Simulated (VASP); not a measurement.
## Band-edge properties of CuCl (R3m)

Wanted: where the band edges of CuCl lie, how heavy the carriers are and how strain moves the gap. The start is a computed cell from the Materials Project.

Main program and level: VASP 6.6.1; LDA; plane waves and PAW (Cu, Cl), in the first sound run; inputs show where later runs differ.

**1. The starting structure**

It takes space group R3m (No. 160, trigonal). Conventional cell: a = 3.834 Å, b = 3.834 Å, c = 9.206 Å, α = 90.00°, β = 90.00°, γ = 120.00°. Cu has 4 Cl at 2.32 to 2.38 Å nearest. Cl has 4 Cu at 2.32 to 2.38 Å nearest. Farther neighbours and most contacts between anions are not listed.

**2. Relaxation of the atoms**

The cell is kept as given; the atoms are relaxed first, so that no residual force shifts the band edges.

The input, INCAR:

```
SYSTEM = CuCl
PREC = Accurate
ENCUT = 400
EDIFF = 1E-06
NELM = 100
ISMEAR = 0
SIGMA = 0.02
LREAL = .FALSE.
ALGO = Normal
GGA = CA
NBANDS = 15
LASPH = .TRUE.
LORBIT = 11
LWAVE = .FALSE.
LCHARG = .FALSE.
KPAR = 4
IBRION = 2
NSW = 40
ISIF = 2
EDIFFG = -0.005
```

The input, POSCAR:

```
CuCl
1.0
    1.9171590450      1.1068722900      3.0685600000
   -1.9171590450      1.1068722900      3.0685600000
    0.0000000000     -2.2137445810      3.0685600000
Cu Cl
1 1
Direct
    0.9872940000      0.9872940000      0.9872940000
    0.2457060000      0.2457060000      0.2457060000
```

The input, KPOINTS:

```
Automatic mesh
0
Gamma
10 10 10
0 0 0
```

Potentials, in the order of the species: Cu and Cl (LDA family, release 64).

Command:

```
mpirun -np 4 vasp_std
```

Output:

```text
[banner, memory and clock lines left out]
running    4 mpi-ranks, on    1 nodes
 distrk:  each k-point on    1 cores,    4 groups
 distr:  one band on    1 cores,    1 groups

 POSCAR found type information on POSCAR CuCl
 POSCAR found :  2 types and       2 ions
 LDA part: xc-table for (Slater(with rela. corr.)+CA(PZ))
 , standard interpolation
 POSCAR, INCAR and KPOINTS ok, starting setup
 FFT: planning ... GRIDC
 FFT: planning ... GRID_SOFT
 FFT: planning ... GRID
 WAVECAR not read
 entering main loop
       N       E                     dE             d eps       ncg     rms          rms(c)
DAV:   1     0.103106289746E+03    0.10311E+03   -0.72076E+03  3502   0.124E+03
DAV:   2     0.209363431706E+00   -0.10290E+03   -0.94589E+02  3718   0.250E+02
DAV:   3    -0.775842303173E+01   -0.79678E+01   -0.78522E+01  4544   0.753E+01
DAV:   4    -0.796366023679E+01   -0.20524E+00   -0.20507E+00  4132   0.119E+01
DAV:   5    -0.797220329681E+01   -0.85431E-02   -0.85422E-02  5052   0.266E+00    0.571E+00
DAV:   6    -0.784444272953E+01    0.12776E+00   -0.19352E+00  3879   0.393E+01    0.343E+00
DAV:   7    -0.773999073222E+01    0.10445E+00   -0.56664E-01  3900   0.219E+01    0.185E+00
DAV:   8    -0.773510731190E+01    0.48834E-02   -0.14602E-02  4746   0.114E+00    0.574E-01
DAV:   9    -0.773370221459E+01    0.14051E-02   -0.38420E-03  4564   0.185E+00    0.435E-02
DAV:  10    -0.773373267351E+01   -0.30459E-04   -0.44213E-04  5342   0.295E-01    0.208E-02
DAV:  11    -0.773373901973E+01   -0.63462E-05   -0.28133E-05  5605   0.775E-02    0.109E-02
DAV:  12    -0.773373702098E+01    0.19987E-05   -0.34942E-06  5465   0.256E-02    0.603E-03
DAV:  13    -0.773373682657E+01    0.19442E-06   -0.88633E-07  2674   0.220E-02
   1 F= -.77337368E+01 E0= -.77337368E+01  d E =-.773374E+01
 curvature:   0.00 expect dE= 0.000E+00 dE for cont linesearch  0.000E+00
 trial: gam= 0.00000 g(F)=  0.257E-03 g(S)=  0.000E+00 ort = 0.000E+00 (trialstep = 0.100E+01)
 search vector abs. value=  0.257E-03
 bond charge predicted
       N       E                     dE             d eps       ncg     rms          rms(c)
DAV:   1    -0.773386424639E+01   -0.12723E-03   -0.45151E-02  3620   0.149E+00    0.344E-02
DAV:   2    -0.773398479030E+01   -0.12054E-03   -0.13029E-03  5141   0.317E-01    0.127E-02
DAV:   3    -0.773398306131E+01    0.17290E-05   -0.88968E-06  4233   0.294E-02    0.890E-03
DAV:   4    -0.773398178978E+01    0.12715E-05   -0.33089E-06  5017   0.207E-02    0.384E-03
DAV:   5    -0.773398172798E+01    0.61800E-07   -0.81474E-07  2308   0.154E-02
   2 F= -.77339817E+01 E0= -.77339817E+01  d E =-.244901E-03
[...]
3 F= -.77345617E+01 E0= -.77345617E+01  d E =-.824903E-03
[...]
4 F= -.77349268E+01 E0= -.77349268E+01  d E =-.118996E-02
 curvature:  -4.54 expect dE=-0.271E-04 dE for cont linesearch -0.271E-04
 ZBRENT: bracketing found
 ZBRENT: interpolating
 opt :   8.7648  next Energy=    -7.734951 (dE=-0.121E-02)
 bond charge predicted
       N       E                     dE             d eps       ncg     rms          rms(c)
DAV:   1    -0.773476850697E+01    0.15836E-03   -0.68941E-02  3564   0.185E+00    0.419E-02
DAV:   2    -0.773495267495E+01   -0.18417E-03   -0.19890E-03  5095   0.390E-01    0.160E-02
DAV:   3    -0.773494959119E+01    0.30838E-05   -0.13193E-05  5048   0.481E-02    0.112E-02
DAV:   4    -0.773494792263E+01    0.16686E-05   -0.34591E-06  5018   0.280E-02    0.611E-03
DAV:   5    -0.773494748701E+01    0.43562E-06   -0.16178E-06  2831   0.232E-02
   5 F= -.77349475E+01 E0= -.77349475E+01  d E =-.121066E-02
 curvature:  -4.05 expect dE=-0.566E-07 dE for cont linesearch -0.566E-07
 trial: gam=-0.00732 g(F)=  0.140E-07 g(S)=  0.000E+00 ort = 0.190E-05 (trialstep = 0.255E+01)
 search vector abs. value=  0.101E-09
 reached required accuracy - stopping structural energy minimisation
```

Run time: 96 s. Hardware: 4 MPI ranks of AMD EPYC 7R43, shared host; peak memory 0.52 GiB.

The logs omit lines about the potential files and the build; timing stands in the text.

Parts of OUTCAR (step 2):

```text
ion  position               nearest neighbor table
   1  0.987  0.987  0.987-   2 2.32   2 2.32   2 2.32   2 2.38
   2  0.246  0.246  0.246-   1 2.32   1 2.32   1 2.32   1 2.38

  LATTYP: Found a trigonal (rhomboedric) cell.
 ALAT       =     3.7837449100
 COS(alpha) =     0.4865447700

 Subroutine GETGRP returns: Found  6 space group operations
 (whereof  6 operations were pure point group operations)

The static configuration has the point symmetry C_3v.

 Found    116 irreducible k-points:

   k-points           NKPTS =    116   k-points in BZ     NKDIM =    116   number of bands    NBANDS=     15

   dimension x,y,z NGX =    28 NGY =   28 NGZ =   28
   dimension x,y,z NGXF=    56 NGYF=   56 NGZF=   56

   ENCUT  =  400.0 eV  29.40 Ry    5.42 a.u.   6.17  6.17  6.17*2*pi/ulx,y,z

   NELECT =      18.0000    total number of electrons

 k-points in reciprocal lattice and weights: Automatic mesh
   0.00000000  0.00000000  0.00000000       0.001
   0.10000000  0.00000000  0.00000000       0.006
   0.20000000  0.00000000  0.00000000       0.006
   0.30000000  0.00000000 -0.00000000       0.006
   0.40000000  0.00000000 -0.00000000       0.006
   0.50000000  0.00000000  0.00000000       0.003
   0.10000000  0.10000000  0.00000000       0.006
   0.20000000  0.10000000  0.00000000       0.012
   0.30000000  0.10000000 -0.00000000       0.012
[...]
-0.40000000  0.50000000  0.40000000       0.006
   0.50000000  0.50000000  0.50000000       0.001

 average (electrostatic) potential at core
       1 -66.9690       2 -97.1257

 E-fermi :   3.8260

 k-point     1 :       0.0000    0.0000    0.0000
  band No.  band energies     occupation
    ...
      5       2.0830      2.00000
      6       2.0830      2.00000
      7       3.6528      2.00000
      8       3.6787      2.00000
      9       3.6787      2.00000
     10       4.1175      0.00000
     11      10.2830      0.00000
     12      10.2830      0.00000
     13      10.5840      0.00000
     14      15.5207      0.00000
    ...

 k-point     2 :       0.1000    0.0000    0.0000
  band No.  band energies     occupation
    ...
      5       2.0750      2.00000
      6       2.0775      2.00000
      7       3.3573      2.00000
      8       3.6105      2.00000
      9       3.6225      2.00000
     10       4.6245      0.00000
     11      10.0654      0.00000
     12      10.4301      0.00000
     13      10.6844      0.00000
     14      15.0658      0.00000
    ...

 k-point     3 :       0.2000    0.0000    0.0000
  band No.  band energies     occupation
    ...
      5       2.0639      2.00000
      6       2.0738      2.00000
      7       2.9514      2.00000
      8       3.4747      2.00000
      9       3.4874      2.00000
     10       5.4415      0.00000
     11       9.7069      0.00000
     12      10.7438      0.00000
     13      10.9222      0.00000
     14      14.5960      0.00000
    ...

  Total       -1.5255454     -1.5255454     -1.2953965      0.0000000      0.0000000      0.0000000
  in kB      -62.5596338    -62.5596337    -53.1216761      0.0000000      0.0000000      0.0000000
  external PRESSURE =     -59.4136479 kB  Pullay stress =       0.0000000 kB

  energy-cutoff  :      400.00
  volume of cell :       39.07
      direct lattice vectors                 reciprocal lattice vectors
     1.917159045  1.106872290  3.068560000     0.260802567  0.150574432  0.108628586
    -1.917159045  1.106872290  3.068560000    -0.260802567  0.150574432  0.108628586
     0.000000000 -2.213744581  3.068560000     0.000000000 -0.301148864  0.108628586

 POSITION                                       TOTAL-FORCE (eV/Angst)
 -----------------------------------------------------------------------------------
      0.00000     -0.00000      9.11054         0.000000     -0.000000      0.000381
      0.00000     -0.00000      2.24006         0.000000      0.000000     -0.000381
 -----------------------------------------------------------------------------------
    total drift:                                0.000000      0.000000     -0.000025

  FREE ENERGIE OF THE ION-ELECTRON SYSTEM (eV)
  ---------------------------------------------------
  free  energy   TOTEN  =        -7.7349474870 eV

  energy  without entropy=       -7.7349474870  energy(sigma->0) =       -7.73494749

 reached required accuracy - stopping structural energy minimisation

 total charge
# of ion       s       p       d       tot
------------------------------------------
    1        0.290   0.269   9.381   9.940
    2        1.581   3.468   0.000   5.049
--------------------------------------------------
tot          1.871   3.737   9.381  14.989

[... 3 further parts left out ...]
```

CONTCAR:

```
CuCl
   1.00000000000000
     1.9171590450000000    1.1068722900000001    3.0685600000000002
    -1.9171590450000000    1.1068722900000001    3.0685600000000002
     0.0000000000000000   -2.2137445809999998    3.0685600000000002
  Cu              Cl
     1     1
Direct
     0.9896649829514164    0.9896649829514164    0.9896649829514164
     0.2433350170485806    0.2433350170485806    0.2433350170485806
```

The gap is read on the k-mesh alone, so it is an upper bound where the band edges lie off the mesh. The run keeps the 6 symmetry operations of its start, so it cannot find a distortion of lower symmetry.

The steps of the relaxation:

```
step  energy less that of the first step (eV)  largest force (eV/Å)
   1                                   0.0000                0.0516
   2                                  -0.0002                0.0472
   3                                  -0.0008                0.0303
   4                                  -0.0012                0.0079
   5                                  -0.0012                0.0004
```

The atoms that moved most (Å):

```
atom     dx     dy      dz  length
 Cu1  0.000  0.000   0.022   0.022
 Cl2  0.000  0.000  -0.022   0.022
```

The relaxed structure:

```
Cu Cl
1.0
     1.91716    1.10687    3.06856
    -1.91716    1.10687    3.06856
     0.00000   -2.21374    3.06856
Cu Cl
1 1
Direct
  0.98966 0.98966 0.98966
  0.24334 0.24334 0.24334
```

This step gave:

```yaml
scf_cycles: 36
electrons: 18
bands: 15
irreducible_k_points: 116
symmetry_operations: 6
free_energy_toten: -7.735 eV
fermi_energy: 3.826 eV
pressure: -5.941 GPa
metallic: no
valence_top_at_k: 0, 0, 0
conduction_bottom_at_k: 0, 0, 0
least_direct_gap_at_k: 0, 0, 0
gap_on_the_k_mesh: 0.4388 eV
least_direct_gap_on_the_k_mesh: 0.4388 eV
```

The relaxation ends 0.6 meV an atom lower, with a largest force of 3.8e-4 eV/Å.

**3. Bands on a dense mesh**

A dense even mesh and a path are solved together, since either alone can miss a band edge.

Changes to INCAR since step 2:

```diff
@@ -10,3 +10,3 @@
 GGA = CA
-NBANDS = 15
+NBANDS = 21
 LASPH = .TRUE.
@@ -16,5 +16,2 @@
 KPAR = 4
-IBRION = 2
-NSW = 40
 ISIF = 2
-EDIFFG = -0.005
```

The input, POSCAR:

```
CuCl
1.0
    1.9171590450      1.1068722900      3.0685600000
   -1.9171590450      1.1068722900      3.0685600000
    0.0000000000     -2.2137445810      3.0685600000
Cu Cl
1 1
Direct
    0.9896649830      0.9896649830      0.9896649830
    0.2433350170      0.2433350170      0.2433350170
```

The input, KPOINTS:

```
Automatic mesh
0
Gamma
12 12 12
0 0 0
```

The input, KPOINTS_OPT:

```
Line mode
24
Line-mode
Reciprocal
  0.00000000   0.00000000   0.00000000 GAMMA
  0.50000000   0.00000000   0.00000000 L

  0.50000000   0.00000000   0.00000000 L
  0.50000000   0.25340969  -0.25340969 B1

  0.74659031   0.50000000   0.25340969 B
  0.50000000   0.50000000   0.50000000 Z

  0.50000000   0.50000000   0.50000000 Z
  0.00000000   0.00000000   0.00000000 GAMMA

  0.00000000   0.00000000   0.00000000 GAMMA
  0.37670484   0.00000000  -0.37670484 X

  0.62329516   0.37670484   0.00000000 Q
  0.50000000   0.50000000   0.00000000 F

  0.50000000   0.50000000   0.00000000 F
  0.62329516   0.62329516   0.25340969 P1

  0.62329516   0.62329516   0.25340969 P1
  0.50000000   0.50000000   0.50000000 Z

  0.50000000   0.00000000   0.00000000 L
  0.74659031   0.37670484   0.37670484 P
```

Command:

```
mpirun -np 4 vasp_std
```

Output:

```text
[... set-up lines as in an earlier step ...]
 entering main loop
       N       E                     dE             d eps       ncg     rms          rms(c)
DAV:   1     0.109340714573E+03    0.10934E+03   -0.67738E+03  8444   0.887E+02
DAV:   2     0.176580753066E+01   -0.10757E+03   -0.94832E+02  8574   0.217E+02
DAV:   3    -0.776658258189E+01   -0.95324E+01   -0.93090E+01  9703   0.651E+01
DAV:   4    -0.796659852752E+01   -0.20002E+00   -0.19961E+00  9525   0.887E+00
DAV:   5    -0.797156228410E+01   -0.49638E-02   -0.49632E-02 10519   0.159E+00    0.569E+00
DAV:   6    -0.785188699271E+01    0.11968E+00   -0.12507E+00  9472   0.279E+01    0.340E+00
DAV:   7    -0.774184913650E+01    0.11004E+00   -0.38808E-01  9268   0.158E+01    0.189E+00
DAV:   8    -0.773581625126E+01    0.60329E-02   -0.12393E-02 11877   0.923E-01    0.434E-01
DAV:   9    -0.773491843641E+01    0.89781E-03   -0.21816E-03 10406   0.114E+00    0.440E-02
DAV:  10    -0.773492680614E+01   -0.83697E-05   -0.30512E-04 11555   0.241E-01    0.222E-02
DAV:  11    -0.773493122910E+01   -0.44230E-05   -0.12801E-05 11345   0.290E-02    0.973E-03
DAV:  12    -0.773493100636E+01    0.22275E-06   -0.16739E-07  6135   0.980E-03
   1 F= -.77349310E+01 E0= -.77349310E+01  d E =-.254893E-30
 Start KPOINTS_OPT (optional k-point list driver)
k-point batch [1-189\216]
       N       E                     dE             ncg
DAV:   1     0.205327146434E+05   -0.66575E+05     8377
DAV:   2    -0.146431627228E+03   -0.20679E+05     8484
DAV:   3    -0.205035456273E+04   -0.19039E+04     9603
DAV:   4    -0.209115528041E+04   -0.40801E+02     9438
DAV:   5    -0.209212518732E+04   -0.96991E+00    10473
DAV:   6    -0.209215860532E+04   -0.33418E-01     9902
DAV:   7    -0.209216007152E+04   -0.14662E-02    10682
DAV:   8    -0.209216012595E+04   -0.54426E-04     8113
DAV:   9    -0.209216012835E+04   -0.24072E-05     6477
DAV:  10    -0.209216012883E+04   -0.47230E-06     6049
k-point batch [190-216\216]
       N       E                     dE             ncg
DAV:   1     0.852943334185E+05   -0.11919E+05     1233
DAV:   2     0.824478933845E+05   -0.28464E+04     1235
DAV:   3     0.821822650033E+05   -0.26563E+03     1354
DAV:   4     0.821766353235E+05   -0.56297E+01     1330
DAV:   5     0.821764995236E+05   -0.13580E+00     1504
DAV:   6     0.821764951105E+05   -0.44131E-02     1421
DAV:   7     0.821764949068E+05   -0.20373E-03     1565
DAV:   8     0.821764949012E+05   -0.56133E-05     1160
DAV:   9     0.821764949010E+05   -0.17424E-06      922
```

It took 2.1 min on 4 MPI ranks; peak memory 0.92 GiB.

Parts of OUTCAR (step 3):

```text
The static configuration has the point symmetry C_3v.

 Found    189 irreducible k-points:

   k-points           NKPTS =    189   k-points in BZ     NKDIM =    189   number of bands    NBANDS=     21

   NELECT =      18.0000    total number of electrons

 E-fermi :   3.8327

 k-point     1 :       0.0000    0.0000    0.0000
  band No.  band energies     occupation
    ...
      5       2.0832      2.00000
      6       2.0832      2.00000
      7       3.6529      2.00000
      8       3.6788      2.00000
      9       3.6788      2.00000
     10       4.1175      0.00000
     11      10.2830      0.00000
     12      10.2830      0.00000
     13      10.5840      0.00000
     14      15.5206      0.00000
    ...

 k-point     2 :       0.0833   -0.0000   -0.0000
  band No.  band energies     occupation
    ...
      5       2.0774      2.00000
      6       2.0792      2.00000
      7       3.4250      2.00000
      8       3.6243      2.00000
      9       3.6394      2.00000
     10       4.5024      0.00000
     11      10.1272      0.00000
     12      10.3875      0.00000
     13      10.6519      0.00000
     14      15.1745      0.00000
    ...

  Total       -1.5411907     -1.5411907     -1.3087341      0.0000000      0.0000000      0.0000000
  in kB      -63.2012144    -63.2012144    -53.6686238      0.0000000      0.0000000      0.0000000
  external PRESSURE =     -60.0236842 kB  Pullay stress =       0.0000000 kB

 POSITION                                       TOTAL-FORCE (eV/Angst)
 -----------------------------------------------------------------------------------
      0.00000     -0.00000      9.11054         0.000000     -0.000000      0.001082
      0.00000     -0.00000      2.24006         0.000000      0.000000     -0.001082
 -----------------------------------------------------------------------------------
    total drift:                               -0.000000      0.000000     -0.000375

  FREE ENERGIE OF THE ION-ELECTRON SYSTEM (eV)
  ---------------------------------------------------
  free  energy   TOTEN  =        -7.7349310064 eV

  energy  without entropy=       -7.7349310064  energy(sigma->0) =       -7.73493101

[... 6 parts as in an earlier step ...]

[... 7 further parts left out ...]
```

Numbers from this step:

- SCF cycles: 12
- bands: 21
- irreducible k-points: 189
- Fermi energy: 3.833 eV
- pressure: -6.002 GPa
- least gap on mesh and path: 0.4387 eV
- least direct gap on mesh and path: 0.4387 eV

The electronic bands at the labelled points (eV, zero at the valence-band top; v1 is the highest filled band, c1 the lowest empty one):

```
          point     v4     v3     v2     v1    c1    c2    c3     c4
              Γ  -1.60  -0.03   0.00   0.00  0.44  6.60  6.60   6.91
0.52 of the way  -1.60  -0.96  -0.32  -0.29  2.22  5.97  7.21   7.33
              L  -1.52  -1.47  -0.64  -0.58  2.85  6.70  7.18   7.20
0.52 of the way  -1.58  -1.42  -1.04  -0.73  4.27  5.51  6.95   8.41
             B1  -1.69  -1.42  -1.21  -0.86  4.97  5.30  7.33   7.74
      jump to B  -1.69  -1.42  -1.21  -0.86  4.97  5.30  7.33   7.74
0.52 of the way  -1.55  -1.39  -0.96  -0.73  3.92  5.54  7.03   8.07
              Z  -1.51  -1.44  -0.59  -0.59  2.72  6.84  7.00   7.00
0.52 of the way  -1.60  -0.85  -0.25  -0.25  2.04  6.06  7.11   7.11
              Γ  -1.60  -0.03   0.00   0.00  0.44  6.60  6.60   6.91
0.52 of the way  -1.55  -1.07  -0.84  -0.31  3.12  5.94  6.60   7.65
              X  -1.52  -1.45  -1.12  -0.95  4.20  5.04  7.99   9.30
      jump to Q  -1.52  -1.45  -1.12  -0.95  4.20  5.04  7.99   9.30
0.52 of the way  -1.53  -1.44  -1.14  -1.11  3.61  4.60  8.46  10.35
              F  -1.48  -1.41  -1.19  -1.18  3.31  4.45  8.65  10.93
0.48 of the way  -1.52  -1.45  -1.12  -1.12  3.56  4.68  8.44  10.26
             P1  -1.53  -1.42  -1.10  -0.95  4.05  5.22  7.92   9.17
0.52 of the way  -1.54  -1.40  -0.88  -0.71  3.64  5.70  7.29   7.67
              Z  -1.51  -1.44  -0.59  -0.59  2.72  6.84  7.00   7.00
      jump to L  -1.52  -1.47  -0.64  -0.58  2.85  6.70  7.18   7.20
0.52 of the way  -1.57  -1.42  -0.89  -0.76  3.92  5.65  7.21   7.97
              P  -1.53  -1.42  -1.10  -0.95  4.05  5.22  7.92   9.17
```

Of the projections kept (Cu, Cl), the largest for each band there; the rest of the weight can lie on other orbitals:

| point | v4 | v3 | v2 | v1 | c1 | c2 | c3 | c4 |
| --- | --- | --- | --- | --- | --- | --- | --- | --- |
| Γ | Cu 1.00 | Cu 0.78 | Cu 0.78 | Cu 0.78 | Cu 0.59 | Cu 0.99 | Cu 0.99 | Cu 1.00 |
| L | Cu 1.00 | Cu 0.99 | Cu 0.85 | Cu 0.85 | Cu 0.75 | Cl 0.72 | Cu 0.94 | Cu 0.93 |
| B1 | Cu 0.99 | Cu 1.00 | Cu 0.99 | Cu 0.94 | Cu 0.60 | Cu 0.62 | Cu 0.76 | Cu 0.53 |
| B | Cu 0.99 | Cu 1.00 | Cu 0.99 | Cu 0.94 | Cu 0.60 | Cu 0.62 | Cu 0.76 | Cu 0.53 |
| Z | Cu 1.00 | Cu 0.99 | Cu 0.85 | Cu 0.85 | Cu 0.77 | Cl 0.72 | Cu 0.94 | Cu 0.94 |
| Γ | Cu 1.00 | Cu 0.78 | Cu 0.78 | Cu 0.78 | Cu 0.59 | Cu 0.99 | Cu 0.99 | Cu 1.00 |

At this level the gap is 0.44 eV. At -6.0 GPa the cell is away from the equilibrium volume of this level: left free, it would shrink.

(Part 1 of 9 ends here.)

[Lines on the potential files, build, host, timing and source positions are cut from VASP's logs without a mark.]

[Logs are printed without paths, hosts, clocks, repeated set-up lines and the standing remarks that a program may print on its own settings, such as how far it seeks lower states.]

[Hosts, paths, dates, database ids (printed as entryN), source tags and the programs' standing remarks are cut or masked in the printed files.]

[In band tables of VASP the shares of atoms and orbitals are scaled to a sum of 1 inside the atoms' spheres.]

[Gaps and slopes under strain along one axis are those of the sampled path and mesh points; where strain splits equal valleys, another of them can be the edge.]
